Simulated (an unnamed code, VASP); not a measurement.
## CaS (Oldhamite): VASP beside the unnamed code

Aim: how closely do two programs agree when they are given the same cell, functional and k mesh? The cell comes out of the VASP series on this material, whose earlier steps may have relaxed, scaled or displaced it; both programs get it as it stands.

Main program and level: unnamed code; plane waves, with VASP 6.6.1 beside it; relaxation of cell and atoms at LDA.

## (1) Set-up

Symmetry: Fm-3m, No. 225, cubic system. The conventional cell has a = 5.571 Å, b = 5.571 Å, c = 5.571 Å, α = 90.00°, β = 90.00°, γ = 90.00°. Nearest to Ca lie 6 S at 2.79 Å. Nearest to S lie 6 Ca at 2.79 Å. Farther neighbours and most contacts between anions are not listed.

As a file:

```cif
data_structure
_symmetry_space_group_name_H-M 'P 1'
_symmetry_Int_Tables_number 1
_cell_length_a 3.9393
_cell_length_b 3.9393
_cell_length_c 3.9393
_cell_angle_alpha 60.000
_cell_angle_beta 60.000
_cell_angle_gamma 60.000
_cell_volume 43.23
loop_
_atom_site_label
_atom_site_type_symbol
_atom_site_fract_x
_atom_site_fract_y
_atom_site_fract_z
_atom_site_occupancy
Ca1 Ca 0.00000 0.00000 0.00000 1
S2 S 0.50000 0.50000 0.50000 1
```

## (2) VASP: relaxation of cell and atoms, LDA

The relaxed volume is the usual yardstick between codes: its relative difference is about their pressure difference at one cell divided by the bulk modulus.

Lines of VASP's logs that name or quote its potential files are left out.

Contents of INCAR:

```
SYSTEM = CaS
PREC = Accurate
ENCUT = 450
EDIFF = 1E-06
NELM = 100
ISMEAR = 0
SIGMA = 0.03
LREAL = .FALSE.
ALGO = Normal
GGA = CA
NBANDS = 14
LORBIT = 11
LWAVE = .FALSE.
LCHARG = .FALSE.
KPAR = 4
IBRION = 2
NSW = 50
ISIF = 3
EDIFFG = -0.006
```

Contents of POSCAR:

```
CaS
1.0
    0.0000000000      2.7854957420      2.7854957420
    2.7854957420      0.0000000000      2.7854957420
    2.7854957420      2.7854957420      0.0000000000
Ca S
1 1
Direct
    0.0000000000      0.0000000000      0.0000000000
    0.5000000000      0.5000000000      0.5000000000
```

Contents of KPOINTS:

```
Automatic mesh
0
Gamma
6 6 6
0 0 0
```

The projector-augmented-wave data sets are Ca_sv and S (LDA family, release 64).

Launch:

```console
$ mpirun -np 4 vasp_std
```

Numbers of over 12 decimals in the logs are rounded to 6 here.

The log of the run:

```text
[banner, memory and clock lines left out]
running    4 mpi-ranks, on    1 nodes
 distrk:  each k-point on    1 cores,    4 groups
 distr:  one band on    1 cores,    1 groups

 POSCAR found type information on POSCAR CaS
 POSCAR found :  2 types and       2 ions
 LDA part: xc-table for (Slater(with rela. corr.)+CA(PZ))
 , standard interpolation
 POSCAR, INCAR and KPOINTS ok, starting setup
 FFT: planning ... GRIDC
 FFT: planning ... GRID_SOFT
 FFT: planning ... GRID
 WAVECAR not read
 entering main loop
       N       E                     dE             d eps       ncg     rms          rms(c)
DAV:   1     0.988807462285E+02    0.98881E+02   -0.70707E+03   448   0.961E+02
DAV:   2    -0.749985165761E+01   -0.10638E+03   -0.10019E+03   544   0.250E+02
DAV:   3    -0.115292079010E+02   -0.40294E+01   -0.39894E+01   618   0.472E+01
DAV:   4    -0.117250704411E+02   -0.19586E+00   -0.19576E+00   642   0.906E+00
DAV:   5    -0.117267070520E+02   -0.16366E-02   -0.16365E-02   600   0.928E-01    0.526E+00
DAV:   6    -0.114674676008E+02    0.25924E+00   -0.43253E-01   514   0.337E+00    0.348E+00
DAV:   7    -0.114356568874E+02    0.31811E-01   -0.90093E-02   614   0.199E+00    0.165E+00
DAV:   8    -0.114323864541E+02    0.32704E-02   -0.11490E-02   556   0.103E+00    0.195E-01
DAV:   9    -0.114321640517E+02    0.22240E-03   -0.83212E-04   558   0.291E-01    0.711E-02
DAV:  10    -0.114321927175E+02   -0.28666E-04   -0.16367E-04   674   0.987E-02    0.181E-02
DAV:  11    -0.114321960207E+02   -0.33032E-05   -0.13323E-05   520   0.389E-02    0.418E-03
DAV:  12    -0.114321961301E+02   -0.10941E-06   -0.29523E-07   296   0.478E-03
   1 F= -.11432196E+02 E0= -.11432196E+02  d E =-.114322E+02
 curvature:   0.00 expect dE= 0.000E+00 dE for cont linesearch  0.000E+00
 trial: gam= 0.00000 g(F)=  0.570E-60 g(S)=  0.475E-06 ort = 0.000E+00 (trialstep = 0.100E+01)
 search vector abs. value=  0.475E-06
 reached required accuracy - stopping structural energy minimisation
```

From OUTCAR (step 2):

```text
ion  position               nearest neighbor table
   1  0.000  0.000  0.000-   2 2.79   2 2.79   2 2.79   2 2.79   2 2.79   2 2.79
   2  0.500  0.500  0.500-   1 2.79   1 2.79   1 2.79   1 2.79   1 2.79   1 2.79

  LATTYP: Found a face centered cubic cell.
 ALAT       =     5.5709914840

 Subroutine GETGRP returns: Found 48 space group operations
 (whereof 48 operations were pure point group operations)

The static configuration has the point symmetry O_h .

 Found     16 irreducible k-points:

   k-points           NKPTS =     16   k-points in BZ     NKDIM =     16   number of bands    NBANDS=     14

   dimension x,y,z NGX =    28 NGY =   28 NGZ =   28
   dimension x,y,z NGXF=    56 NGYF=   56 NGZF=   56

   ENCUT  =  450.0 eV  33.07 Ry    5.75 a.u.   6.81  6.81  6.81*2*pi/ulx,y,z

   NELECT =      16.0000    total number of electrons

 k-points in reciprocal lattice and weights: Automatic mesh
   0.00000000  0.00000000  0.00000000       0.005
   0.16666667  0.00000000  0.00000000       0.037
   0.33333333  0.00000000  0.00000000       0.037
   0.50000000  0.00000000  0.00000000       0.019
   0.16666667  0.16666667  0.00000000       0.028
   0.33333333  0.16666667  0.00000000       0.111
   0.50000000  0.16666667  0.00000000       0.111
  -0.33333333  0.16666667  0.00000000       0.111
  -0.16666667  0.16666667  0.00000000       0.056
[...]
-0.33333333  0.33333333  0.16666667       0.111
  -0.33333333  0.50000000  0.16666667       0.056

 average (electrostatic) potential at core
       1 -44.4030       2 -87.0034

 E-fermi :   3.1948

 k-point     1 :       0.0000    0.0000    0.0000
  band No.  band energies     occupation
    ...
      4     -16.7585      2.00000
      5      -8.4662      2.00000
      6       3.0548      2.00000
      7       3.0548      2.00000
      8       3.0548      2.00000
      9       6.9889      0.00000
     10       6.9889      0.00000
     11       6.9889      0.00000
     12       7.3637      0.00000
     13       7.6912      0.00000
    ...

 k-point     2 :       0.1667    0.0000    0.0000
  band No.  band energies     occupation
    ...
      4     -16.7630      2.00000
      5      -8.2396      2.00000
      6       1.8990      2.00000
      7       2.6163      2.00000
      8       2.6163      2.00000
      9       7.0542      0.00000
     10       7.4195      0.00000
     11       7.4195      0.00000
     12       8.4915      0.00000
     13       8.4915      0.00000
    ...

 k-point     3 :       0.3333    0.0000    0.0000
  band No.  band energies     occupation
    ...
      4     -16.7720      2.00000
      5      -7.7453      2.00000
      6       0.3066      2.00000
      7       1.9719      2.00000
      8       1.9719      2.00000
      9       7.4600      0.00000
     10       8.4493      0.00000
     11       8.4493      0.00000
     12       9.8996      0.00000
     13      10.1824      0.00000
    ...

  Total        0.0025625      0.0025625      0.0025625      0.0000000      0.0000000      0.0000000
  in kB        0.0949808      0.0949808      0.0949808      0.0000000      0.0000000      0.0000000
  external PRESSURE =       0.0949808 kB  Pullay stress =       0.0000000 kB

  energy-cutoff  :      450.00
  volume of cell :       43.23
      direct lattice vectors                 reciprocal lattice vectors
     0.000000000  2.785495742  2.785495742    -0.179501262  0.179501262  0.179501262
     2.785495742  0.000000000  2.785495742     0.179501262 -0.179501262  0.179501262
     2.785495742  2.785495742  0.000000000     0.179501262  0.179501262 -0.179501262

 POSITION                                       TOTAL-FORCE (eV/Angst)
 -----------------------------------------------------------------------------------
      0.00000      0.00000      0.00000        -0.000000      0.000000     -0.000000
      2.78550      2.78550      2.78550         0.000000     -0.000000      0.000000
 -----------------------------------------------------------------------------------
    total drift:                                0.000000      0.000000      0.000000

  FREE ENERGIE OF THE ION-ELECTRON SYSTEM (eV)
  ---------------------------------------------------
  free  energy   TOTEN  =       -11.4321961301 eV

  energy  without entropy=      -11.4321961301  energy(sigma->0) =      -11.43219613

 reached required accuracy - stopping structural energy minimisation

 total charge
# of ion       s       p       d       tot
------------------------------------------
    1        2.037   5.857   0.283   8.176
    2        1.315   2.477   0.000   3.792
--------------------------------------------------
tot          3.352   8.334   0.283  11.968

[... 3 further parts left out ...]
```

CONTCAR:

```
CaS
   1.00000000000000
     0.0000000000000000    2.7854957420000002    2.7854957420000002
     2.7854957420000002    0.0000000000000000    2.7854957420000002
     2.7854957420000002    2.7854957420000002    0.0000000000000000
  Ca              S
     1     1
Direct
     0.0000000000000000    0.0000000000000000    0.0000000000000000
     0.5000000000000000    0.5000000000000000    0.5000000000000000
```

## (3) the unnamed code: relaxation of cell and atoms, LDA

The unnamed code runs on its default PAW (the set named soft_2) files.

The same cell, functional (in two slightly different forms), mesh and smearing now go to the unnamed code, which takes its cutoff from its data sets.

Contents of input.yaml:

```yaml
crystal:
  lattice:
    - [0.0, 2.785495742, 2.785495742]
    - [2.785495742, 0.0, 2.785495742]
    - [2.785495742, 2.785495742, 0.0]
  atoms:
    - { symbol: Ca, position: [0.0, 0.0, 0.0] }
    - { symbol: S, position: [0.5, 0.5, 0.5] }
hamiltonian:
  xc: lda
  pseudopotentials: { kind: paw }
kpoints:
  mp_grid: { grid: [6, 6, 6] }
scf:
  occupations: { method: gaussian, width: 0.03 }
relax:
  f_tol: 0.01
  max_steps: 60
  cell: { stress_tol: 0.05 }
output:
  forces: true
  stress: true
```

Launch:

```console
$ dft run input.yaml --threads 4 --pin off --max-ram 9216MiB --backend cpu --events-out ev --progress --plain --runs-dir out
```

The log of the run:

```text
Engine: dft, aarch64-unknown-linux-gnu
Pseudopotentials: kind: paw
Pseudopotential: Ca, paw, valence charge 10, recommended cutoff 420 eV (normal), Ca.paw
Pseudopotential: S, paw, valence charge 6, recommended cutoff 420 eV (normal), S.paw
Functional definition: SPW92
  exchange = slater_x
  correlation = pw_c
Crystal: 2 atoms, lattice volume = 43.225 Å³
Basis set: ecut = 420 eV, 869 PW (Γ)
Bands: 12, of which v1, the nominal top of the filled ones, is band 8 counted from 1 (7 counted from 0)
Symmetry: 48 space group operations
Space group: Fm-3m (ITA 225), of the structure as read, at distance tolerance 3.5e-5 Å
k-points: 16 of 216
Non-local potential: Ca, projectors of the file, l = 0: 3, l = 1: 2, l = 2: 2
Non-local potential: S, projectors of the file, l = 0: 2, l = 1: 2, l = 2: 2
PAW form: soft (Blöchl's): semilocal exchange-correlation on the pseudo side does not see the compensation charge
PAW frozen core: Ca, regenerated for the run's functional, and the local potential with it (the file was generated under x = pbe(κ = 0.804, μ = 0.219515), c = pbe(β = 0.066725))
PAW frozen core: S, regenerated for the run's functional, and the local potential with it (the file was generated under x = pbe(κ = 0.804, μ = 0.219515), c = pbe(β = 0.066725))
PAW one-centre angular grid: Ca, 110 points (default); XC on 64 Gauss nodes
PAW one-centre angular grid: S, 110 points (default); XC on 64 Gauss nodes
Initial density: superposition of atomic densities (neutral atoms: chi_scale 0, normalization atom), corrected by the library's trained network
Initial wavefunctions: pseudopotential atomic-orbital guess
Functional: x = slater, c = lda
SCF iter   1: F=—  HF=-2646.703914 eV  |F-HF|=—  |Δ(HF+E_count)|=         —  Δρ=5.84e-3  dr2=1.39e-2  ethr=1.77e-3  ⟨swp⟩=7.0  Hψ=1355  notcnv=0
preconditioner: auto → none  [insulator: Δε(μ)=1.898 eV  Ē_g=16.206 eV  σ=0.030 eV  W_gap=1.00  n_scr=14 (ndim 8)  ℏωp=21.1 eV  f_vac=0.000  D(μ)=0.00/eV (n_scr^D=0)  ε∞_Penn≈2.7]
SCF iter   2: F=—  HF=-2646.699760 eV  |F-HF|=—  |Δ(HF+E_count)|=   4.15e-3  Δρ=2.64e-3  dr2=1.36e-3  ethr=8.70e-5  ⟨swp⟩=2.4  Hψ=423  notcnv=0
SCF iter   3: F=—  HF=-2646.699471 eV  |F-HF|=—  |Δ(HF+E_count)|=   2.89e-4  Δρ=9.01e-4  dr2=2.45e-4  ethr=8.52e-6  ⟨swp⟩=2.5  Hψ=336  notcnv=0
SCF iter   4: F=—  HF=-2646.699416 eV  |F-HF|=—  |Δ(HF+E_count)|=   5.45e-5  Δρ=1.34e-4  dr2=6.40e-6  ethr=1.53e-6  ⟨swp⟩=2.0  Hψ=239  notcnv=0
SCF iter   5: F=—  HF=-2646.699415 eV  |F-HF|=—  |Δ(HF+E_count)|=   1.54e-6  Δρ=1.83e-5  dr2=4.39e-8  ethr=4.00e-8  ⟨swp⟩=2.0  Hψ=255  notcnv=0
SCF iter   6: F=-2646.699415 eV  HF=-2646.699415 eV  |F-HF|=1.87e-9  |Δ(HF+E_count)|=   1.01e-8  Δρ=2.77e-6  dr2=2.65e-9  ethr=2.75e-10  ⟨swp⟩=2.0  Hψ=662  notcnv=0
SCF 1 converged in 6 iterations: F = -2646.699415 eV  dr2 = 2.65e-9
  greatest PAW one-centre occupation: 0.996 electrons in one spin orbital (limit 2), on the Ca atom at site 0 (counted from 0), in its partial waves of l = 0
relax step   1: F+E_penalty+E_count = -2646.69941453 eV  Δ(F+E_penalty+E_count) = +0.000e0 eV  max|allowed force component| = 1.459e-29 eV/Å  Δτ_max = 0.0000 Å  P = -0.239 GPa  Ω = 43.225 Å³  (6 SCF iters, dr2 threshold 1.00e-7 eV, accepted)
[...]
relax step   2: F+E_penalty+E_count = -2646.69949648 eV  Δ(F+E_penalty+E_count) = -8.195e-5 eV  max|allowed force component| = 1.462e-30 eV/Å  Δτ_max = 0.0000 Å  P = +0.149 GPa  Ω = 42.978 Å³  energy of the carried Pulay correction = +1.120e-5 eV  (4 SCF iters, dr2 threshold 1.42e-7 eV, accepted)
[...]
relax step   3: F+E_penalty+E_count = -2646.69953596 eV  Δ(F+E_penalty+E_count) = -3.948e-5 eV  max|allowed force component| = 8.258e-31 eV/Å  Δτ_max = 0.0000 Å  P = -0.001 GPa  Ω = 43.072 Å³  energy of the carried Pulay correction = +6.904e-6 eV  (4 SCF iters, dr2 threshold 5.55e-8 eV, accepted)
[...]
relax step   4: F+E_penalty+E_count = -2646.69953076 eV  Δ(F+E_penalty+E_count) = +5.199e-6 eV  max|allowed force component| = 9.861e-31 eV/Å  Δτ_max = 0.0000 Å  P = -0.001 GPa  Ω = 43.072 Å³  stress off target by 1.03e-3 GPa  SCF on the basis re-selected at this cell (its energy is not comparable with the rows above)  (7 SCF iters)
basis re-selected at this cell: Δ(F+E_penalty+E_count) = +5.199e-6 eV, ΔP = -0.000 GPa vs the last step (what re-selecting the basis moved, of the pressure what is left beyond the Pulay correction that the steps carried, after the strain that the cell walked since its last selection, with what the two solves' SCF thresholds leave and, on support functions, any second-order correction that the steps lacked; it is no m [...]
SCF converged after 7 iterations
Free energy (F): -2646.699531 eV
Harris-Foulkes:  -2646.699531 eV  (|F-HF|=5.46e-12)
Internal energy: -2646.699531 eV  (E = F + TS)
E sigma→0 (E₀):  -2646.699531 eV
Fermi energy:    7.478022 eV
--- Per-component energies (eV) ---
  E_band       = -124.379935
  E_kinetic    = 387.860796
  E_local      = -796.482902  (includes V_loc(G=0)·N_el)
  E_nonlocal   = 96.258581
  E_hartree    = 260.012041
  E_xc         = -233.624008
  E_vxc        = -260.543733  (∫ρ·V_xc dr)
  E_paw        = -1385.157199  (= ΣΔE_a)
  E_vpaw       = -71.496747  (= ΣTr[D̂ρ^β])
  E_aug_tail   = -0.000003  (compensation charges beyond the density's cutoff)
  E_ewald      = -976.003200
  E_core_change = 0.436363  (= ΣΔE_core)
  E_smearing   = -0.000000  (= −TS)
  E_closure    = -0.000000  (closes the sum)
  Σ components = -2646.699531   (vs F -2646.699531, Δ=0.00e0)
--- Forces (eV/Å), atoms counted from 1 ---
  atom   1  Ca    -0.00000000     0.00000000     0.00000000
  atom   2  S      0.00000000    -0.00000000     0.00000000
  max |Σ_I F_I| component: 1.45e-30 eV/Å
--- Stress (GPa, compression-positive) ---
       -0.001026      -0.000000      -0.000000
       -0.000000      -0.001026      -0.000000
       -0.000000      -0.000000      -0.001026
  P = ⅓ Tr σ = -0.0010 GPa (-0.010 kbar)
--- Relaxed structure (3 steps of the walk, 3 accepted, 1 SCFs on fresh bases) ---
  F+E_penalty+E_count = -2646.69953076 eV   max|allowed force component| = 9.861e-31 eV/Å   (the final SCF, on the basis selected at the relaxed cell)
  cell:  # Å, volume = 43.0725 Å³
    - [0, 2.782210, 2.782210]
    - [2.782210, 0, 2.782210]
    - [2.782210, 2.782210, 0]
  atoms:
    - { symbol: Ca, position: [0, 0, 0] }
    - { symbol: S, position: [0.5, 0.5, 0.5] }
```

It took 1.4 s on 4 threads of Arm Neoverse V2, shared host; peak memory 0.26 GiB.

## (4) Comparison

Known differences besides the PAW data sets themselves: the two LDA forms differ slightly; both relaxations stop at a tolerance, which leaves soft axes loose, and VASP keeps its plane-wave basis; the cutoff is 420 eV in the unnamed code and 450 eV in VASP; the unnamed code makes its cores anew for this functional, VASP keeps those of its LDA data sets; the unnamed code adds a Pulay correction to the stress that steers its cell, VASP none. Total energies have different zeros and are not compared.

Both answers:

```tsv
quantity	unnamed code	VASP	difference
volume (Å³)	43.07	43.23	-0.35 %
edge a after relaxation, in the typed setting (Å)	3.935	3.939	-0.12 %
```

The walks stopped with 0.00 GPa left in the unnamed code and 0.01 GPa in VASP; each walk ends within a tolerance, so the volume difference is uncertain by about these residues over the bulk modulus, most in soft cells.

## (5) Results

| Property | Result |
| --- | --- |
| difference in volume (relaxation of cell and atoms, LDA) | -0.35 % |

**Reading.** The difference in volume is -0.35 % (relaxation of cell and atoms, LDA), within the 1.2 % picked in this series as the mark of a large difference, as far as the stopping tolerances let one tell. How closely two codes agree says nothing of how well the functional describes the real material.

[Lines on the potential files, build, host, timing and source positions are cut from VASP's logs without a mark.]

[Logs are printed without paths, hosts, clocks, repeated set-up lines and the standing remarks that a program may print on its own settings, such as how far it seeks lower states.]

[Hosts, paths, dates, database ids (printed as entryN), source tags and the programs' standing remarks are cut or masked in the printed files.]
